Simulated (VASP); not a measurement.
# ZnPt3 (P4/mmm) in VASP: a series of runs

The runs below take ZnPt3 through single point, with PBEsol.

All numbers are computed with VASP 6.6.1; they aren't measurements. Logs are shortened: lines on timing, memory, paths and dates and some standing lists are left out, and cuts for length are marked.

## (1) The cell of the first run

The structure is tetragonal, space group P4/mmm (No. 123). The conventional cell has a = 3.873 Å, b = 3.873 Å, c = 3.671 Å, α = 90.00°, β = 90.00°, γ = 90.00°. Zn (site symmetry 4/mmm) has 12 Pt at 2.67 to 2.74 Å within 3.5 Å. Within 3.5 Å of Pt (site symmetry mmm) lie 4 Zn at 2.67 Å and 8 Pt at 2.67 to 2.74 Å. Pt (site symmetry 4/mmm) has 8 Pt at 2.67 Å and 4 Zn at 2.74 Å within 3.5 Å.

## (2) Single point, PBEsol (13.77 Å³/atom)

The input, INCAR:

```
PREC = Accurate ; ENCUT = 520
EDIFF = 1E-6 ; ISMEAR = 0
SIGMA = 0.15 ; LREAL = F
LASPH = T ; NELM = 100
ALGO = Fast ; ISIF = 2
LWAVE = F ; LCHARG = F
GGA = PS ; NBANDS = 29
```

The input, KPOINTS:

```
Automatic mesh
0
Gamma
  12 12 12
```

The input, POSCAR:

```
ZnPt3
1.0
    3.8728468392      0.0000000000      0.0000000000
    0.0000000000      3.8728468392      0.0000000000
    0.0000000000      0.0000000000      3.6714588036
Zn Pt
1 3
Direct
    0.0000000000      0.0000000000      0.0000000000
    0.0000000000      0.5000000000      0.5000000000
    0.5000000000      0.0000000000      0.5000000000
    0.5000000000      0.5000000000      0.0000000000
```

Potentials or basis: VASP PAW PBE potentials, release 64 (Zn, Pt).

On the command line:

```sh
$ cat potpaw_PBE.64/Zn/POTCAR potpaw_PBE.64/Pt/POTCAR > POTCAR
$ mpirun -np 1 vasp_std > vasp.out
```

OUTCAR:

```text
PREC = Accurate
   ENCUT = 520
   EDIFF = 1E-6
   ISMEAR = 0
   LREAL = F
   LASPH = T
   NELM = 100
   ISIF = 2
   GGA = PS

 ion  position               nearest neighbor table
   1  0.000  0.000  0.000-   2 2.67   3 2.67   2 2.67   3 2.67   2 2.67   2 2.67   3 2.67   3 2.67
                             4 2.74   4 2.74   4 2.74   4 2.74
   2  0.000  0.500  0.500-   1 2.67   4 2.67   1 2.67   4 2.67   1 2.67   1 2.67   4 2.67   4 2.67
                             3 2.74   3 2.74   3 2.74   3 2.74
   3  0.500  0.000  0.500-   1 2.67   4 2.67   1 2.67   4 2.67   4 2.67   4 2.67   1 2.67   1 2.67
                             2 2.74   2 2.74   2 2.74   2 2.74
   4  0.500  0.500  0.000-   2 2.67   3 2.67   2 2.67   3 2.67   3 2.67   3 2.67   2 2.67   2 2.67
                             1 2.74   1 2.74   1 2.74   1 2.74

  LATTYP: Found a simple tetragonal cell.
 ALAT       =     3.8728468392
 C/A-ratio  =     0.9480000000

  Lattice vectors:

 A1 = (   3.8728468392,   0.0000000000,   0.0000000000)
 A2 = (   0.0000000000,   3.8728468392,   0.0000000000)
 A3 = (   0.0000000000,   0.0000000000,   3.6714588036)

Analysis of symmetry for initial positions (statically):
=====================================================================
 Subroutine PRICEL returns:
 Original cell was already a primitive cell.

 Routine SETGRP: Setting up the symmetry group for a
 simple tetragonal supercell.

 Subroutine GETGRP returns: Found 16 space group operations
 (whereof 16 operations were pure point group operations)
 out of a pool of 16 trial point group operations.

The static configuration has the point symmetry D_4h.

Analysis of symmetry for dynamics (positions and initial velocities):
=====================================================================
 Subroutine PRICEL returns:
 Original cell was already a primitive cell.

 Routine SETGRP: Setting up the symmetry group for a
 simple tetragonal supercell.

 Subroutine GETGRP returns: Found 16 space group operations
 (whereof 16 operations were pure point group operations)
 out of a pool of 16 trial point group operations.

The dynamic configuration has the point symmetry D_4h.

 Subroutine INISYM returns: Found 16 space group operations
 (whereof 16 operations are pure point group operations),
 and found     1 'primitive' translations

----------------------------------------------------------------------------------------

                                     Primitive cell

  volume of cell :      55.0680

  direct lattice vectors                    reciprocal lattice vectors
     3.872846839  0.000000000  0.000000000     0.258207991  0.000000000  0.000000000
     0.000000000  3.872846839  0.000000000     0.000000000  0.258207991  0.000000000
     0.000000000  0.000000000  3.671458804     0.000000000  0.000000000  0.272371298

  length of vectors
     3.872846839  3.872846839  3.671458804     0.258207991  0.258207991  0.272371298

  position of ions in fractional coordinates (direct lattice)
     0.000000000  0.000000000  0.000000000
     0.000000000  0.500000000  0.500000000
     0.500000000  0.000000000  0.500000000
     0.500000000  0.500000000  0.000000000

  ion indices of the primitive-cell ions
   primitive index   ion index
                 1           1
                 2           2
                 3           3
                 4           4

----------------------------------------------------------------------------------------

 KPOINTS: Automatic mesh

Automatic generation of k-mesh.
 Grid dimensions read from file:
 generate k-points for:   12   12   12

 Generating k-lattice:

  Cartesian coordinates                     Fractional coordinates (reciprocal lattice)
     0.021517333  0.000000000  0.000000000     0.083333333  0.000000000  0.000000000
     0.000000000  0.021517333  0.000000000     0.000000000  0.083333333  0.000000000
     0.000000000  0.000000000  0.022697608     0.000000000  0.000000000  0.083333333

  Length of vectors
     0.021517333  0.021517333  0.022697608

  Shift w.r.t. Gamma in fractional coordinates (k-lattice)
     0.000000000  0.000000000  0.000000000

 Subroutine IBZKPT returns following result:
 ===========================================

 Found    196 irreducible k-points:

 Following reciprocal coordinates:
            Coordinates               Weight
  0.000000  0.000000  0.000000      1.000000
  0.083333  0.000000  0.000000      4.000000
  0.166667  0.000000  0.000000      4.000000
  0.250000  0.000000  0.000000      4.000000
  0.333333  0.000000  0.000000      4.000000
  0.416667  0.000000  0.000000      4.000000
[... 16 lines left out ...]
  0.333333  0.333333  0.000000      4.000000
  0.416667  0.333333  0.000000      8.000000
 [... further k-points ...]
   k-points           NKPTS =    196   k-points in BZ     NKDIM =    196   number of bands    NBANDS=     29
   number of dos      NEDOS =    301   number of ions     NIONS =      4
   total plane-waves  NPLWV =  25200
   dimension x,y,z NGX =    30 NGY =   30 NGZ =   28
   dimension x,y,z NGXF=    60 NGYF=   60 NGZF=   56
   ions per type =               1   3
   NGX,Y,Z   is equivalent  to a cutoff of  12.88, 12.88, 12.68 a.u.
   NGXF,Y,Z  is equivalent  to a cutoff of  25.76, 25.76, 25.36 a.u.
 SYSTEM =  unknown system
   PREC   = accura    normal or accurate (medium, high low for compatibility)
   ISTART =      0    job   : 0-new  1-cont  2-samecut
   ICHARG =      2    charge: 1-file 2-atom 10-const
   ISPIN  =      1    spin polarized calculation?
   LNONCOLLINEAR =      F non collinear calculations
   LSORBIT =      F    spin-orbit coupling
   LASPH  =      T    aspherical Exc in radial PAW
   ENCUT  =  520.0 eV  38.22 Ry    6.18 a.u.   7.20  7.20  6.83*2*pi/ulx,y,z
   NELM   =    100;   NELMIN=  2; NELMDL= -5     # of ELM steps
   EDIFF  = 0.1E-05   stopping-criterion for ELM
   LREAL  =      F    real-space projection
   EDIFFG = 0.1E-04   stopping-criterion for IOM
   NSW    =      0    number of steps for IOM
   IBRION =     -1    ionic relax: 0-MD 1-quasi-New 2-CG
   NFREE  =      0    steps in history (QN), initial steepest desc. (CG)
   ISIF   =      2    stress and relaxation
   ISYM   =      2    0-nonsym 1-usesym 2-fastsym
   POTIM  = 0.5000    time-step for ionic-motion
   TEBEG  =    0.0;   TEEND  =   0.0 temperature during run
   PSTRESS=    0.0 pullay stress
   NELECT =      42.0000    total number of electrons
   NUPDOWN=      -1.0000    fix difference up-down
   EMIN   =  10.00;   EMAX   =-10.00  energy-range for DOS
   EFERMI =   0.00;   METHOD = LEGACY
   ISMEAR =     0;   SIGMA  =   0.15  broadening in eV -4-tet -1-fermi 0-gaus
   EFERMI_NEDOS =   21; number of points for ismear=-14 and -15
   IALGO  =     68    algorithm
   IMIX   =      4    mixing-type and parameters
     AMIX     =   0.40;   BMIX     =  1.00
     AMIX_MAG =   1.60;   BMIX_MAG =  1.00
  volume/ion in A,a.u.               =      13.77        92.90
  Fermi-wavevector in a.u.,A,eV,Ry     =   1.495747  2.826552 30.439761  2.237259
  Thomas-Fermi vector in A             =   2.607852
   LORBIT       =      0    0 simple, 1 ext, 2 COOP (PROOUT), +10 PAW based schemes
   GGA     = PS    functional components
   LHFCALC =     F    Hartree Fock is set to
   AEXX    =    0.0000 exact exchange contribution
   IVDW    =     0    specifies the selected vdW correction
   LEPSILON=     F    determine dielectric tensor
   LRPA    =     F    only Hartree local field effects (RPA)
 non-spin polarized calculation
 RMM-DIIS sequential band-by-band and
 Gauss-broadening in eV      SIGMA  =   0.15
  energy-cutoff  :      520.00
  volume of cell :       55.07
 maximum number of plane-waves:      1500
 NGX is ok and might be reduce to    30
   NGX = 15   NGY = 15   NGZ = 13

 number of electron      41.9999971 magnetization

 Free energy of the ion-electron system (eV)
  ---------------------------------------------------
  ext. energy  EPLUGINS =         0.00000000
  ---------------------------------------------------
  free energy    TOTEN  =       -23.58975918 eV

  energy without entropy =      -23.55486684  energy(sigma->0) =      -23.57231301

 E-fermi :  10.2081     XC(G=0): -13.7082

 val. band max:       10.2064221600   @ k =   0.4167   0.0833   0.4167
 cond. band min:      10.2122841527   @ k =   0.3333   0.2500   0.4167
 fundamental gap:      0.0058619927
 Fermi energy:        10.2081045125

 k-point     1 :       0.0000    0.0000    0.0000
  band No.  band energies     occupation
      1      -0.7238      2.00000
      2       2.2897      2.00000
      3       2.3028      2.00000
      4       2.3548      2.00000
      5       2.5933      2.00000
      6       2.6079      2.00000
[... 21 lines left out ...]
     28      20.0764      0.00000
     29      20.0765      0.00000

 k-point     2 :       0.0833    0.0000    0.0000
  band No.  band energies     occupation
      1      -0.6320      2.00000
      2       2.3208      2.00000
      3       2.3426      2.00000
      4       2.4115      2.00000
      5       2.6267      2.00000
      6       2.6284      2.00000
[... 21 lines left out ...]
     28      20.1010      0.00000
     29      20.8416      0.00000

 k-point     3 :       0.1667    0.0000    0.0000
  band No.  band energies     occupation
      1      -0.3607      2.00000
      2       2.3845      2.00000
      3       2.4595      2.00000
      4       2.5900      2.00000
      5       2.6867      2.00000
      6       2.7229      2.00000
[... 21 lines left out ...]
     28      20.0467      0.00000
     29      20.9924      0.00000

 k-point     4 :       0.2500    0.0000    0.0000
  band No.  band energies     occupation
      1       0.0770      2.00000
      2       2.4621      2.00000
      3       2.6126      2.00000
      4       2.7726      2.00000
      5       2.8680      2.00000
      6       2.8753      2.00000
[... 597 lines left out ...]
     28      21.2555      0.00000
     29      22.0751      0.00000

 k-point    23 :       0.3333    0.3333    0.0000
  band No.  band energies     occupation
      1       1.8100      2.00000
      2       2.9391      2.00000
      3       3.0800      2.00000
      4       3.1263      2.00000
      5       3.1730      2.00000
      6       3.1891      2.00000
[... 21 lines left out ...]
     28      21.9680      0.00000
     29      22.3479      0.00000

 k-point    24 :       0.4167    0.3333    0.0000
  band No.  band energies     occupation
      1       2.3438      2.00000
      2       2.9810      2.00000
      3       3.1630      2.00000
      4       3.1663      2.00000
      5       3.2318      2.00000
      6       3.2425      2.00000
[... 21 lines left out ...]
     28      21.4323      0.00000
     29      22.0513      0.00000

 [... further k-points ...]

------------------------ aborting loop because EDIFF is reached ----------------------------------------

  FORCE on cell =-STRESS in cart. coord.  units (eV):
  Direction    XX          YY          ZZ          XY          YZ          ZX
  --------------------------------------------------------------------------------------
  -------------------------------------------------------------------------------------
  Total        4.8689748      4.8689748      6.8498946      0.0000000      0.0000000      0.0000000
  in kB      141.6605112    141.6605112    199.2944328      0.0000000      0.0000000      0.0000000
  external PRESSURE =     160.8718184 kB  Pullay stress =       0.0000000 kB

 VOLUME and BASIS-vectors are now :
 -----------------------------------------------------------------------------
  energy-cutoff  :      520.00
  volume of cell :       55.07
      direct lattice vectors                 reciprocal lattice vectors
     3.872846839  0.000000000  0.000000000     0.258207991  0.000000000  0.000000000
     0.000000000  3.872846839  0.000000000     0.000000000  0.258207991  0.000000000
     0.000000000  0.000000000  3.671458804     0.000000000  0.000000000  0.272371298

 POSITION                                       TOTAL-FORCE (eV/Angst)
 -----------------------------------------------------------------------------------
      0.00000      0.00000      0.00000         0.000000      0.000000      0.000000
      0.00000      1.93642      1.83573         0.000000      0.000000      0.000000
      1.93642      0.00000      1.83573         0.000000      0.000000      0.000000
      1.93642      1.93642      0.00000         0.000000      0.000000      0.000000
 -----------------------------------------------------------------------------------
    total drift:                                0.000000      0.000000     -0.000000

  FREE ENERGIE OF THE ION-ELECTRON SYSTEM (eV)
  ---------------------------------------------------
  free  energy   TOTEN  =       -23.5897591782 eV

  energy  without entropy=      -23.5548668358  energy(sigma->0) =      -23.57231301
```

Run time: 4.2 min. Hardware: 1 thread of Intel Xeon Platinum 8488C (Sapphire Rapids), shared host; peak memory 0.37 GiB.

What came out:

* Free energy: -23.5898 eV
* Pressure: 16.1 GPa
* Band gap on the k mesh: zero (bands 21 and 22 overlap by 1.26 eV)

Levels at points of the mesh, in eV from the Fermi level:
| k point | band 18 | band 19 | band 20 | band 21 | band 22 | band 23 | band 24 | band 25 |
| --- | --- | --- | --- | --- | --- | --- | --- | --- |
| (0.00, 0.00, 0.00) | 0.35 | 0.56 | 0.65 | 0.65 | 1.05 | 1.05 | 1.71 | 7.42 |
| (0.50, 0.00, 0.00) | -2.14 | -1.96 | -1.93 | -0.54 | 1.05 | 5.55 | 6.75 | 6.90 |
| (0.50, 0.50, 0.00) | -2.72 | -1.91 | -1.65 | -1.61 | -0.10 | 1.84 | 1.84 | 8.88 |
| (0.00, 0.00, 0.50) | -2.36 | -2.36 | -1.80 | -0.89 | 0.56 | 5.02 | 7.24 | 7.24 |
| (0.50, 0.00, 0.50) | -2.53 | -1.65 | -1.38 | -1.25 | 0.17 | 2.37 | 2.38 | 8.24 |
| (0.50, 0.50, 0.50) | -1.44 | -1.44 | -1.21 | -0.52 | 0.28 | 0.28 | 0.58 | 4.84 |

Caveat: the cell stands under pressure; the PAW data sets were made with another functional, which shifts forces and pressure a little; spin-orbit coupling is left out, which moves the levels of the heavy elements.

## (3) Single point, PBEsol (14.15 Å³/atom)

This run uses another cell than the first one, of 14.15 Å³/atom.

The input, INCAR:

```
SYSTEM = ZnPt3
ALGO = Fast ; EDIFF = 1E-7
ENCUT = 520 ; GGA = PS
ISIF = 2 ; ISMEAR = 0
LASPH = .True. ; LCHARG = .True.
LELF = .True. ; LREAL = .False.
LVHAR = .True. ; LWAVE = .False.
NBANDS = 29 ; NELM = 80
PREC = Accurate ; SIGMA = 0.15
```

The input, KPOINTS:

```
k-points
0
Gamma
  12 12 12
  0 0 0
```

The input, POSCAR:

```
ZnPt3
1.0
    3.8057666067      0.0000000000      0.0000000000
    0.0000000000      3.8057666067      0.0000000000
    0.0000000000      0.0000000000      3.9089028817
Zn Pt
1 3
Direct
    0.0000000000      0.0000000000      0.0000000000
    0.0000000000      0.5000000000      0.5000000000
    0.5000000000      0.0000000000      0.5000000000
    0.5000000000      0.5000000000      0.0000000000
```

Potentials or basis: VASP PAW PBE potentials, release 64 (Zn, Pt).

On the command line:

```sh
$ cat potpaw_PBE.64/Zn/POTCAR potpaw_PBE.64/Pt/POTCAR > POTCAR
$ mpirun -np 1 vasp_std > vasp.out
```

Wall time 2.9 min (1 thread of Intel Xeon Platinum 8488C (Sapphire Rapids), shared host); peak memory 0.38 GiB.

The run converged. Its results:

```yaml
Free_energy: -23.7279 eV
Pressure: 7.4 GPa
Band_gap_on_the_k_mesh: zero (bands 21 and 22 overlap by 1.24 eV)
```

Stress tensor (GPa, compression positive):
```
8.49 0.00 0.00
0.00 8.49 0.00
0.00 0.00 5.07
```

Levels at points of the mesh, in eV from the Fermi level:
```
           k point  band 18  band 19  band 20  band 21  band 22  band 23  band 24  band 25
(0.00, 0.00, 0.00)     0.34     0.72     0.74     0.74     1.01     1.22     1.22     7.21
(0.50, 0.00, 0.00)    -2.16    -2.06    -1.81    -0.69     0.75     5.17     6.95     7.03
(0.50, 0.50, 0.00)    -2.47    -1.57    -1.31    -1.25     0.17     2.29     2.29     8.10
(0.00, 0.00, 0.50)    -1.95    -1.95    -1.87    -0.48     1.01     5.49     7.04     7.04
(0.50, 0.00, 0.50)    -2.54    -1.72    -1.44    -1.43     0.04     2.02     2.03     8.41
(0.50, 0.50, 0.50)    -1.38    -1.32    -1.23    -0.45     0.26     0.39     0.39     4.64
```

Caveat: the cell stands under pressure; the PAW data sets were made with another functional, which shifts forces and pressure a little; spin-orbit coupling is left out, which moves the levels of the heavy elements.

## (4) Single point, PBEsol (14.15 Å³/atom)

This run uses another cell than the first one, of 14.15 Å³/atom.

The input, INCAR:

```
PREC     = Accurate       # precision mode
ENCUT    = 520            # plane-wave cutoff, eV
EDIFF    = 1E-6           # SCF threshold, eV
ISMEAR   = 0              # smearing method
SIGMA    = 0.15           # smearing width, eV
LREAL    = F              # projectors in reciprocal space
LASPH    = T              # aspherical terms in the spheres
NELM     = 60             # most SCF steps
ALGO     = Fast           # electronic algorithm
ISIF     = 2              # what is computed and relaxed
LWAVE    = F              # write WAVECAR
LCHARG   = F              # write CHGCAR
GGA      = PS             # functional
NBANDS   = 29             # bands
```

The input, KPOINTS:

```
regular mesh
0
Gamma
  12 12 12
```

The input, POSCAR:

```
ZnPt3
1.0
    3.8742371905      0.0000000000      0.0000000000
    0.0000000000      3.8742371905      0.0000000000
    0.0000000000      0.0000000000      3.7719573287
Zn Pt
1 3
Direct
    0.0000000000      0.0000000000      0.0000000000
    0.0000000000      0.5000000000      0.5000000000
    0.5000000000      0.0000000000      0.5000000000
    0.5000000000      0.5000000000      0.0000000000
```

On the command line:

```sh
$ cat potpaw_PBE.64/Zn/POTCAR potpaw_PBE.64/Pt/POTCAR > POTCAR
$ mpirun -np 1 vasp_std > vasp.out
```

Wall time 2.9 min (1 thread of Intel Xeon Platinum 8488C (Sapphire Rapids), shared host); peak memory 0.38 GiB.

The run converged. Its results:

| Property | Result |
| --- | --- |
| Free energy | -23.7290 eV |
| Pressure | 7.4 GPa |
| Band gap on the k mesh | zero (bands 21 and 22 overlap by 1.37 eV) |

Stress tensor (GPa, compression positive):
```
6.45 0.00 0.00
0.00 6.45 0.00
0.00 0.00 9.30
```

Levels at points of the mesh, in eV from the Fermi level:
| k point | band 19 | band 20 | band 21 | band 22 | band 23 | band 24 |
| --- | --- | --- | --- | --- | --- | --- |
| (0.00, 0.00, 0.00) | 0.67 | 0.88 | 0.88 | 0.91 | 0.91 | 1.39 |
| (0.50, 0.00, 0.00) | -1.96 | -1.86 | -0.56 | 0.91 | 5.37 | 6.90 |
| (0.50, 0.50, 0.00) | -1.76 | -1.49 | -1.48 | 0.00 | 1.94 | 1.94 |
| (0.00, 0.00, 0.50) | -2.16 | -1.79 | -0.74 | 0.67 | 5.09 | 7.16 |
| (0.50, 0.00, 0.50) | -1.62 | -1.36 | -1.31 | 0.13 | 2.20 | 2.20 |
| (0.50, 0.50, 0.50) | -1.34 | -1.24 | -0.45 | 0.30 | 0.30 | 0.44 |

Caveat: the cell stands under pressure; the PAW data sets were made with another functional, which shifts forces and pressure a little; spin-orbit coupling is left out, which moves the levels of the heavy elements.

## (5) Overview

```tsv
cell	further INCAR settings	gap on the mesh (eV)	pressure (GPa)
a = 3.873, b = 3.873, c = 3.671 Å, 4 atoms	ALGO = Fast; EDIFF = 1e-06; NBANDS = 29	none	16.1
a = 3.806, b = 3.806, c = 3.909 Å, 4 atoms	ALGO = Fast; EDIFF = 1e-07; NBANDS = 29	none	7.4
a = 3.874, b = 3.874, c = 3.772 Å, 4 atoms	ALGO = Fast; EDIFF = 1e-06; NBANDS = 29	none	7.4
```

Alike in all rows: task single point; level PBEsol; potentials or basis VASP PAW PBE potentials, release 64 (Zn, Pt); no spin polarisation; k mesh 12 × 12 × 12; cutoff (eV) 520; smearing gaussian 0.15 eV.

Caveats: the cell stands under pressure; the PAW data sets were made with another functional, which shifts forces and pressure a little; spin-orbit coupling is left out, which moves the levels of the heavy elements.

Total energies depend on the potentials used, so only differences within one code and one set of settings carry meaning.
